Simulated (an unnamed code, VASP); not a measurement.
## ZrO2 in two plane-wave programs

Wanted: the spread between two codes on one cell, functional and k mesh.

Program: the unnamed code. Level of theory: plane waves, with VASP 6.6.1 beside it; single point at PBEsol and single point at LDA. Results are calculated unless marked as measured.

## (1) The starting structure

It takes space group Fm-3m (No. 225, cubic). Conventional cell: a = 5.143 Å, b = 5.143 Å, c = 5.143 Å, α = 90.00°, β = 90.00°, γ = 90.00°. Nearest to Zr lie 8 O at 2.23 Å. O has 4 Zr at 2.23 Å nearest. Farther neighbours and most contacts between anions are not listed.

As a file:

```
Zr O
1.0
     0.00000    2.57167    2.57167
     2.57167    0.00000    2.57167
     2.57167    2.57167    0.00000
Zr O
1 2
Direct
  0.00000 0.00000 0.00000
  0.25000 0.25000 0.25000
  0.75000 0.75000 0.75000
```

## (2) VASP: single point, PBEsol

A single point gives forces, pressure and levels at one fixed geometry, so differences don't come from the geometry; what else differs is listed under the comparison.

Lines of VASP's logs that name or quote its potential files are left out.

Input file INCAR:

```
SYSTEM = ZrO2
PREC = Accurate
ENCUT = 520
EDIFF = 1E-05
NELM = 100
ISMEAR = 0
SIGMA = 0.05
LREAL = .FALSE.
ALGO = Normal
GGA = PS
NBANDS = 18
LASPH = .TRUE.
LORBIT = 11
LWAVE = .FALSE.
LCHARG = .FALSE.
KPAR = 4
```

Input file POSCAR:

```
ZrO2
1.0
    0.0000000000      2.5716750000      2.5716750000
    2.5716750000      0.0000000000      2.5716750000
    2.5716750000      2.5716750000      0.0000000000
Zr O
1 2
Direct
    0.0000000000      0.0000000000      0.0000000000
    0.2500000000      0.2500000000      0.2500000000
    0.7500000000      0.7500000000      0.7500000000
```

Input file KPOINTS:

```
Automatic mesh
0
Gamma
8 8 8
0 0 0
```

Potentials, in the order of the species: Zr_sv and O (PBE family, release 64).

Started as:

```
mpirun -np 4 vasp_std
```

Numbers of over 12 decimals in the logs are rounded to 6 here.

Log:

```text
[banner, memory and clock lines left out]
running    4 mpi-ranks, on    1 nodes
 distrk:  each k-point on    1 cores,    4 groups
 distr:  one band on    1 cores,    1 groups

 POSCAR found type information on POSCAR ZrO
 POSCAR found :  2 types and       3 ions
|                                                                             |
|               ----> ADVICE to this user running VASP <----                  |
|                                                                             |
|     You enforced a specific xc type in the INCAR file but a different       |
|     [... a line on the potential file left out ...]
|     I HOPE YOU KNOW WHAT YOU ARE DOING!                                     |
|                                                                             |

 LDA part: xc-table for (Slater+PW92), standard interpolation
 POSCAR, INCAR and KPOINTS ok, starting setup
 FFT: planning ... GRIDC
 FFT: planning ... GRID_SOFT
 FFT: planning ... GRID
 WAVECAR not read
 entering main loop
       N       E                     dE             d eps       ncg     rms          rms(c)
DAV:   1     0.184218008296E+03    0.18422E+03   -0.14250E+04  1044   0.135E+03
DAV:   2    -0.270935570986E+02   -0.21131E+03   -0.20577E+03  1378   0.359E+02
DAV:   3    -0.356152248741E+02   -0.85217E+01   -0.84876E+01  1452   0.688E+01
DAV:   4    -0.358081192168E+02   -0.19289E+00   -0.19270E+00  1382   0.881E+00
DAV:   5    -0.358125474148E+02   -0.44282E-02   -0.44278E-02  1330   0.115E+00    0.230E+01
DAV:   6    -0.300324021692E+02    0.57801E+01   -0.23954E+01  1090   0.393E+01    0.846E+00
DAV:   7    -0.299323300385E+02    0.10007E+00   -0.13223E+00  1398   0.831E+00    0.639E+00
DAV:   8    -0.298783427696E+02    0.53987E-01   -0.23235E-01  1082   0.459E+00    0.739E-01
DAV:   9    -0.298762268093E+02    0.21160E-02   -0.20089E-02  1340   0.110E+00    0.446E-01
DAV:  10    -0.298769996489E+02   -0.77284E-03   -0.39584E-03  1108   0.647E-01    0.177E-01
DAV:  11    -0.298770317448E+02   -0.32096E-04   -0.12606E-03  1068   0.330E-01    0.161E-01
DAV:  12    -0.298769429271E+02    0.88818E-04   -0.32089E-04  1124   0.160E-01    0.689E-03
DAV:  13    -0.298769432945E+02   -0.36740E-06   -0.40654E-06   690   0.197E-02
   1 F= -.29876943E+02 E0= -.29876943E+02  d E =-.356442E-21
```

From OUTCAR (step 2):

```text
ion  position               nearest neighbor table
   1  0.000  0.000  0.000-   3 2.23   3 2.23   3 2.23   2 2.23   3 2.23   2 2.23   2 2.23   2 2.23

  LATTYP: Found a face centered cubic cell.
 ALAT       =     5.1433500000

 Subroutine GETGRP returns: Found 48 space group operations
 (whereof 48 operations were pure point group operations)

The static configuration has the point symmetry O_h .

 Found     29 irreducible k-points:

   k-points           NKPTS =     29   k-points in BZ     NKDIM =     29   number of bands    NBANDS=     18

   dimension x,y,z NGX =    28 NGY =   28 NGZ =   28
   dimension x,y,z NGXF=    56 NGYF=   56 NGZF=   56

   ENCUT  =  520.0 eV  38.22 Ry    6.18 a.u.   6.76  6.76  6.76*2*pi/ulx,y,z

   NELECT =      24.0000    total number of electrons

 k-points in reciprocal lattice and weights: Automatic mesh
   0.00000000  0.00000000  0.00000000       0.002
   0.12500000  0.00000000  0.00000000       0.016
   0.25000000  0.00000000  0.00000000       0.016
   0.37500000  0.00000000  0.00000000       0.016
   0.50000000  0.00000000  0.00000000       0.008
   0.12500000  0.12500000  0.00000000       0.012
   0.25000000  0.12500000  0.00000000       0.047
   0.37500000  0.12500000  0.00000000       0.047
   0.50000000  0.12500000  0.00000000       0.047
[...]
-0.37500000  0.50000000  0.12500000       0.023
  -0.25000000  0.50000000  0.25000000       0.012

 average (electrostatic) potential at core
       1 -76.1707       2 -66.8732       3 -66.8732

 E-fermi :   7.0572

 k-point     1 :       0.0000    0.0000    0.0000
  band No.  band energies     occupation
    ...
      8       1.6325      2.00000
      9       1.6325      2.00000
     10       6.2094      2.00000
     11       6.2094      2.00000
     12       6.2094      2.00000
     13       9.9375      0.00000
     14       9.9375      0.00000
     15      12.8807      0.00000
     16      15.7682      0.00000
     17      15.7682      0.00000
    ...

 k-point     2 :       0.1250    0.0000    0.0000
  band No.  band energies     occupation
    ...
      8       1.7783      2.00000
      9       2.0330      2.00000
     10       5.8345      2.00000
     11       5.9337      2.00000
     12       5.9337      2.00000
     13      10.2151      0.00000
     14      10.2151      0.00000
     15      13.3638      0.00000
     16      15.2611      0.00000
     17      15.5502      0.00000
    ...

 k-point     3 :       0.2500    0.0000    0.0000
  band No.  band energies     occupation
    ...
      8       2.1364      2.00000
      9       2.9786      2.00000
     10       5.0961      2.00000
     11       5.4491      2.00000
     12       5.4491      2.00000
     13      10.6117      0.00000
     14      10.6117      0.00000
     15      13.2487      0.00000
     16      15.1413      0.00000
     17      15.1413      0.00000
    ...

  Total       -2.2015500     -2.2015500     -2.2015500      0.0000000      0.0000000     -0.0000000
  in kB     -103.6957325   -103.6957325   -103.6957325      0.0000000      0.0000000     -0.0000000
  external PRESSURE =    -103.6957325 kB  Pullay stress =       0.0000000 kB

  energy-cutoff  :      520.00
  volume of cell :       34.02
      direct lattice vectors                 reciprocal lattice vectors
     0.000000000  2.571675000  2.571675000    -0.194425812  0.194425812  0.194425812
     2.571675000  0.000000000  2.571675000     0.194425812 -0.194425812  0.194425812
     2.571675000  2.571675000  0.000000000     0.194425812  0.194425812 -0.194425812

 POSITION                                       TOTAL-FORCE (eV/Angst)
 -----------------------------------------------------------------------------------
      0.00000      0.00000      0.00000         0.000000      0.000000     -0.000000
      1.28584      1.28584      1.28584        -0.000000     -0.000000      0.000000
      3.85751      3.85751      3.85751         0.000000      0.000000     -0.000000
 -----------------------------------------------------------------------------------
    total drift:                                0.000000      0.000000      0.000000

  FREE ENERGIE OF THE ION-ELECTRON SYSTEM (eV)
  ---------------------------------------------------
  free  energy   TOTEN  =       -29.8769432945 eV

  energy  without entropy=      -29.8769432945  energy(sigma->0) =      -29.87694329

 total charge
# of ion       s       p       d       tot
------------------------------------------
    1        2.166   6.040   1.281   9.486
    2        1.557   3.498   0.000   5.056
    3        1.557   3.498   0.000   5.056
--------------------------------------------------
tot          5.280  13.037   1.281  19.598

[... 3 further parts left out ...]
```

The run ends at a pressure of -10.37 GPa.

## (3) the unnamed code: single point, PBEsol

The unnamed code runs on its default PAW (the set named soft_2) files.

The same cell, functional, mesh and smearing now go to the unnamed code, which takes its cutoff from its data sets.

Input file input.yaml:

```yaml
crystal:
  lattice:
    - [0.0, 2.571675, 2.571675]
    - [2.571675, 0.0, 2.571675]
    - [2.571675, 2.571675, 0.0]
  atoms:
    - { symbol: Zr, position: [0.0, 0.0, 0.0] }
    - { symbol: O, position: [0.25, 0.25, 0.25] }
    - { symbol: O, position: [0.75, 0.75, 0.75] }
hamiltonian:
  xc: pbesol
  pseudopotentials: { kind: paw }
kpoints:
  mp_grid: { grid: [8, 8, 8] }
scf:
  occupations: { method: gaussian, width: 0.05 }
  n_extra_bands: 4
output:
  forces: true
  stress: true
  eigenvalues: true
```

Started as:

```
dft run input.yaml --threads 2 --pin off --max-ram 4608MiB --backend cpu --events-out ev --progress --plain --runs-dir out
```

Log:

```text
scf.n_extra_bands = 4 over 12 filled bands (N_el = 24.0): the run solves 16 bands
Engine: dft, aarch64-unknown-linux-gnu
Pseudopotentials: kind: paw
Pseudopotential: Zr, paw, valence charge 12, recommended cutoff 420 eV (normal), Zr.paw
Pseudopotential: O, paw, valence charge 6, recommended cutoff 420 eV (normal), O.paw
Functional definition: PBEsol
  exchange = pbesol_x
  correlation = pbesol_c
Crystal: 3 atoms, lattice volume = 34.016 Å³
Basis set: ecut = 420 eV, 645 PW (Γ), exchange–correlation on 50×50×50 points (8 copies of the dense FFT grid, shifted against one another)
Bands: 16, of which v1, the nominal top of the filled ones, is band 12 counted from 1 (11 counted from 0)
Symmetry: 48 space group operations
Space group: Fm-3m (ITA 225), of the structure as read, at distance tolerance 3.2e-5 Å
k-points: 29 of 512
Non-local potential: Zr, projectors of the file, l = 0: 3, l = 1: 2, l = 2: 2, l = 3: 2
Non-local potential: O, projectors of the file, l = 0: 2, l = 1: 2, l = 2: 1
PAW form: soft (Blöchl's): semilocal exchange-correlation on the pseudo side does not see the compensation charge
PAW frozen core: Zr, regenerated for the run's functional, and the local potential with it (the file was generated under x = pbe(κ = 0.804, μ = 0.219515), c = pbe(β = 0.066725))
PAW frozen core: O, regenerated for the run's functional, and the local potential with it (the file was generated under x = pbe(κ = 0.804, μ = 0.219515), c = pbe(β = 0.066725))
PAW one-centre angular grid: Zr, 590 points (default); XC on 64 Gauss nodes
PAW one-centre angular grid: O, 110 points (default); XC on 64 Gauss nodes
Initial density: superposition of atomic densities (neutral atoms: chi_scale 0, normalization atom), corrected by the library's trained network
Initial wavefunctions: pseudopotential atomic-orbital guess
Functional: x = pbesol(κ = 0.804, μ = 0.123457), c = pbesol(β = 0.046)
SCF iter   1: F=—  HF=-5255.592710 eV  |F-HF|=—  |Δ(HF+E_count)|=         —  Δρ=1.64e-2  dr2=7.47e-2  ethr=1.77e-3  ⟨swp⟩=5.4  Hψ=2118  notcnv=0
preconditioner: auto → none  [insulator: Δε(μ)=3.001 eV  Ē_g=16.891 eV  σ=0.050 eV  W_gap=1.00  n_scr=14 (ndim 8)  ℏωp=29.9 eV  f_vac=0.027  D(μ)=0.00/eV (n_scr^D=0)  ε∞_Penn≈4.1]
SCF iter   2: F=—  HF=-5255.585178 eV  |F-HF|=—  |Δ(HF+E_count)|=   7.53e-3  Δρ=1.19e-2  dr2=4.30e-2  ethr=3.11e-4  ⟨swp⟩=2.0  Hψ=1026  notcnv=0
SCF iter   3: F=—  HF=-5255.574261 eV  |F-HF|=—  |Δ(HF+E_count)|=   1.09e-2  Δρ=1.37e-3  dr2=4.58e-4  ethr=1.79e-4  ⟨swp⟩=2.0  Hψ=753  notcnv=0
SCF iter   4: F=—  HF=-5255.574195 eV  |F-HF|=—  |Δ(HF+E_count)|=   6.58e-5  Δρ=3.67e-4  dr2=1.84e-5  ethr=1.91e-6  ⟨swp⟩=2.0  Hψ=753  notcnv=0
SCF iter   5: F=—  HF=-5255.574230 eV  |F-HF|=—  |Δ(HF+E_count)|=   3.51e-5  Δρ=5.57e-5  dr2=7.58e-7  ethr=7.65e-8  ⟨swp⟩=2.4  Hψ=701  notcnv=0
SCF iter   6: F=-5255.574230 eV  HF=-5255.574230 eV  |F-HF|=6.95e-10  |Δ(HF+E_count)|=   9.78e-8  Δρ=7.22e-6  dr2=8.35e-9  ethr=4.17e-10  ⟨swp⟩=5.7  Hψ=2156  notcnv=0
SCF 1 converged in 6 iterations: F = -5255.574230 eV  dr2 = 8.35e-9
  greatest PAW one-centre occupation: 0.996 electrons in one spin orbital (limit 2), on the Zr atom at site 0 (counted from 0), in its partial waves of l = 0
SCF converged after 6 iterations
Free energy (F): -5255.574230 eV
Harris-Foulkes:  -5255.574230 eV  (|F-HF|=6.95e-10)
Internal energy: -5255.574230 eV  (E = F + TS)
E sigma→0 (E₀):  -5255.574230 eV
Fermi energy:    13.114101 eV
--- Per-component energies (eV) ---
  E_band       = -75.315102
  E_kinetic    = 682.928526
  E_local      = -1162.109991  (includes V_loc(G=0)·N_el)
  E_nonlocal   = 173.277360
  E_hartree    = 380.376084
  E_xc         = -307.798965
  E_vxc        = -379.479567  (∫ρ·V_xc dr)
  E_paw        = -3203.059726  (= ΣΔE_a)
  E_vpaw       = -150.687348  (= ΣTr[D̂ρ^β])
  E_aug_tail   = 0.004975  (compensation charges beyond the density's cutoff)
  E_ewald      = -1819.428788
  E_core_change = 0.236296  (= ΣΔE_core)
  E_smearing   = -0.000000  (= −TS)
  E_closure    = -0.000000  (closes the sum)
  Σ components = -5255.574230   (vs F -5255.574230, Δ=0.00e0)
--- Forces (eV/Å), atoms counted from 1 ---
  atom   1  Zr    -0.00000000     0.00000000     0.00000000
  atom   2  O     -0.00000000     0.00000000    -0.00000000
  atom   3  O     -0.00000000    -0.00000000    -0.00000000
  max |Σ_I F_I| component: 6.94e-18 eV/Å
--- Stress (GPa, compression-positive) ---
      -10.763506       0.000000      -0.000000
        0.000000     -10.763506      -0.000000
       -0.000000      -0.000000     -10.763506
  P = ⅓ Tr σ = -10.7635 GPa (-107.635 kbar)
--- Band table (eV; the first three rows and the last of 29) ---
  k-point 0: bands = [... 8 lower, 6.4078, 10.9812, 10.9812, 10.9812, 14.7158, 14.7158, 17.6512, 20.5346]
  k-point 1: bands = [... 8 lower, 6.8071, 10.6066, 10.7066, 10.7066, 14.9918, 14.9918, 18.1353, 20.0278]
  k-point 2: bands = [... 8 lower, 7.7526, 9.8682, 10.2232, 10.2232, 15.3861, 15.3861, 18.0222, 19.9090]
  k-point 28: bands = [... 8 lower, 9.1606, 9.1606, 10.1604, 11.3162, 15.7559, 15.8889, 17.5243, 17.5243]
```

The job ended after 1.2 s (2 threads of Arm Neoverse N1, shared host; peak memory 0.27 GiB; 1.9 s of CPU time).

In the SCF lines HF is the Harris–Foulkes energy and dr2 the Hartree energy of the density residual, in eV; the loop may stop once dr2 is under the threshold and the program's other checks hold. Hψ counts applications of the Hamiltonian.

The run ends at a pressure of -10.76 GPa.

## (4) Side by side

Known differences besides the potentials themselves: the cutoff is 420 eV in the unnamed code and 520 eV in VASP; the unnamed code makes its cores anew for this functional, VASP keeps those of its PBE data sets. Total energies have different zeros and are not compared.

Compared:

```tsv
quantity	unnamed code	VASP	difference
pressure (GPa)	-10.76	-10.37	-0.39
pressure without the unnamed code's Pulay correction (GPa)	-11.47	-10.37	-1.10
gap on the k mesh (eV)	3.204	3.199	+0.005
```

A gap on the mesh is an upper bound, since the band edges may lie between its points. The unnamed code's pressure holds a Pulay correction of 0.71 GPa; VASP's holds none.

## (5) VASP: single point, LDA, volume scaled by 0.98

With cell and atoms fixed, the geometry can't cause a difference; cores, projectors, grids and the points listed under the comparison can. The cell compared in this pair holds 31.20 Å³, against 34.02 Å³ for the pair before.

The input asks for a relaxation, which ended at its first step since no free force or stress exceeded the threshold; so it serves as a single point.

Input file INCAR:

```
SYSTEM = ZrO2
PREC = Accurate
ENCUT = 560
EDIFF = 1E-07
NELM = 100
ISMEAR = 0
SIGMA = 0.03
LREAL = .FALSE.
ALGO = Normal
GGA = CA
NBANDS = 18
LASPH = .TRUE.
LORBIT = 11
LWAVE = .FALSE.
LCHARG = .FALSE.
KPAR = 4
IBRION = 2
NSW = 50
ISIF = 4
EDIFFG = -0.003
```

Input file POSCAR:

```
ZrO2
1.0
    0.0000000000      2.4985815601      2.4985815601
    2.4985815601      0.0000000000      2.4985815601
    2.4985815601      2.4985815601      0.0000000000
Zr O
1 2
Direct
    0.0000000000      0.0000000000      0.0000000000
    0.2500000000      0.2500000000      0.2500000000
    0.7500000000      0.7500000000      0.7500000000
```

KPOINTS is that of step 2.

PAW data sets: Zr_sv and O (LDA family, release 64).

Started as:

```
mpirun -np 4 vasp_std
```

Log:

```text
[banner, memory and clock lines left out]
running    4 mpi-ranks, on    1 nodes
[...]
LDA part: xc-table for (Slater(with rela. corr.)+CA(PZ))
 , standard interpolation
 POSCAR, INCAR and KPOINTS ok, starting setup
[...]
entering main loop
       N       E                     dE             d eps       ncg     rms          rms(c)
DAV:   1     0.189031608213E+03    0.18903E+03   -0.15243E+04  1044   0.147E+03
DAV:   2    -0.277097195009E+02   -0.21674E+03   -0.21082E+03  1266   0.369E+02
DAV:   3    -0.371520362305E+02   -0.94423E+01   -0.93988E+01  1402   0.738E+01
DAV:   4    -0.374445026965E+02   -0.29247E+00   -0.29220E+00  1402   0.985E+00
[...]
DAV:  12    -0.313561495138E+02    0.26195E-04   -0.10204E-04  1130   0.913E-02    0.835E-03
DAV:  13    -0.313561495159E+02   -0.21510E-08   -0.26923E-06  1304   0.155E-02    0.473E-03
DAV:  14    -0.313561494418E+02    0.74119E-07   -0.28110E-07  1130   0.408E-03
   1 F= -.31356149E+02 E0= -.31356149E+02  d E =-.313561E+02
[...]
reached required accuracy - stopping structural energy minimisation
```

From OUTCAR (step 5):

```text
  Total        1.1065955      1.1065955      1.1065955      0.0000000      0.0000000     -0.0000000
  in kB       56.8314722     56.8314722     56.8314722      0.0000000      0.0000000     -0.0000000
  external PRESSURE =      56.8314722 kB  Pullay stress =       0.0000000 kB

 POSITION                                       TOTAL-FORCE (eV/Angst)
 -----------------------------------------------------------------------------------
      0.00000      0.00000      0.00000         0.000000      0.000000     -0.000000
      1.24929      1.24929      1.24929        -0.000000      0.000000     -0.000000
      3.74787      3.74787      3.74787         0.000000     -0.000000      0.000000
 -----------------------------------------------------------------------------------
    total drift:                                0.000000      0.000000      0.000000

  FREE ENERGIE OF THE ION-ELECTRON SYSTEM (eV)
  ---------------------------------------------------
  free  energy   TOTEN  =       -31.3561494418 eV

  energy  without entropy=      -31.3561494418  energy(sigma->0) =      -31.35614944

 reached required accuracy - stopping structural energy minimisation

[... 1 part as in an earlier step ...]

[... 2 further parts left out ...]
[key lines of the parts left out:]
E-fermi :   7.7726
```

The run keeps the 48 symmetry operations of its start, so it cannot find a distortion of lower symmetry.

## (6) the unnamed code: single point, LDA, volume scaled by 0.98

The same cell, functional (in two slightly different forms), mesh and smearing now go to the unnamed code, which takes its cutoff from its data sets.

The cell is a member of a volume series, scaled by 0.98 from a relaxed one, so a pressure remains.

Input file input.yaml:

```yaml
crystal:
  lattice:
    - [0.0, 2.49858156, 2.49858156]
    - [2.49858156, 0.0, 2.49858156]
    - [2.49858156, 2.49858156, 0.0]
  atoms:
    - { symbol: Zr, position: [0.0, 0.0, 0.0] }
    - { symbol: O, position: [0.25, 0.25, 0.25] }
    - { symbol: O, position: [0.75, 0.75, 0.75] }
hamiltonian:
  xc: lda
  pseudopotentials: { kind: paw }
kpoints:
  mp_grid: { grid: [8, 8, 8] }
scf:
  occupations: { method: gaussian, width: 0.03 }
  n_extra_bands: 4
output:
  forces: true
  stress: true
  eigenvalues: true
```

Started as:

```
dft run input.yaml --threads 2 --pin off --max-ram 4608MiB --backend cpu --events-out ev --progress --plain --runs-dir out
```

Log:

```text
[...]
Crystal: 3 atoms, lattice volume = 31.197 Å³
Basis set: ecut = 420 eV, 609 PW (Γ)
Bands: 16, of which v1, the nominal top of the filled ones, is band 12 counted from 1 (11 counted from 0)
Symmetry: 48 space group operations
[...]
k-points: 29 of 512
[...]
--- Band table (eV; the first three rows and the last of 29) ---
  k-point 0: bands = [... 8 lower, 7.0992, 12.1461, 12.1461, 12.1461, 16.1012, 16.1012, 19.4977, 22.7829]
  k-point 1: bands = [... 8 lower, 7.5738, 11.7711, 11.8370, 11.8370, 16.4323, 16.4323, 19.9604, 22.1883]
  k-point 2: bands = [... 8 lower, 8.6661, 11.0232, 11.3161, 11.3161, 16.9020, 16.9020, 19.8175, 22.0412]
  k-point 28: bands = [... 8 lower, 10.2186, 10.2186, 11.2518, 12.4886, 17.2933, 17.4804, 19.5068, 19.5068]
[key lines of the parts left out:]
SCF converged after 6 iterations
Free energy (F): -5193.542441 eV
Fermi energy:    14.404996 eV
P = ⅓ Tr σ = 4.8920 GPa (48.920 kbar)
```

The job ended after 1 s (2 threads; peak memory 0.26 GiB; 1.6 s of CPU time).

The run ends at a pressure of 4.89 GPa.

## (7) Differences

What differs besides the data sets and the points named for the pairs above, as far as they apply: the two LDA forms differ slightly; the cutoff is 420 eV in the unnamed code and 560 eV in VASP; VASP's log shows a relativistic correction to its local exchange, the unnamed code's none. Total energies have different zeros and are not compared.

Both answers:

```tsv
quantity	unnamed code	VASP	difference
pressure (GPa)	4.89	5.68	-0.79
pressure without the unnamed code's Pulay correction (GPa)	3.88	5.68	-1.80
gap on the k mesh (eV)	3.393	3.374	+0.019
```

A gap on the mesh is an upper bound, since the band edges may lie between its points. The unnamed code's pressure holds a Pulay correction of 1.01 GPa; VASP's holds none.

[end of part 1 of 2]

[Lines on the potential files, build, host, timing and source positions are cut from VASP's logs without a mark.]

[Logs are printed without paths, hosts, clocks, repeated set-up lines and the standing remarks that a program may print on its own settings, such as how far it seeks lower states.]

[Hosts, paths, dates, database ids (printed as entryN), source tags and the programs' standing remarks are cut or masked in the printed files.]
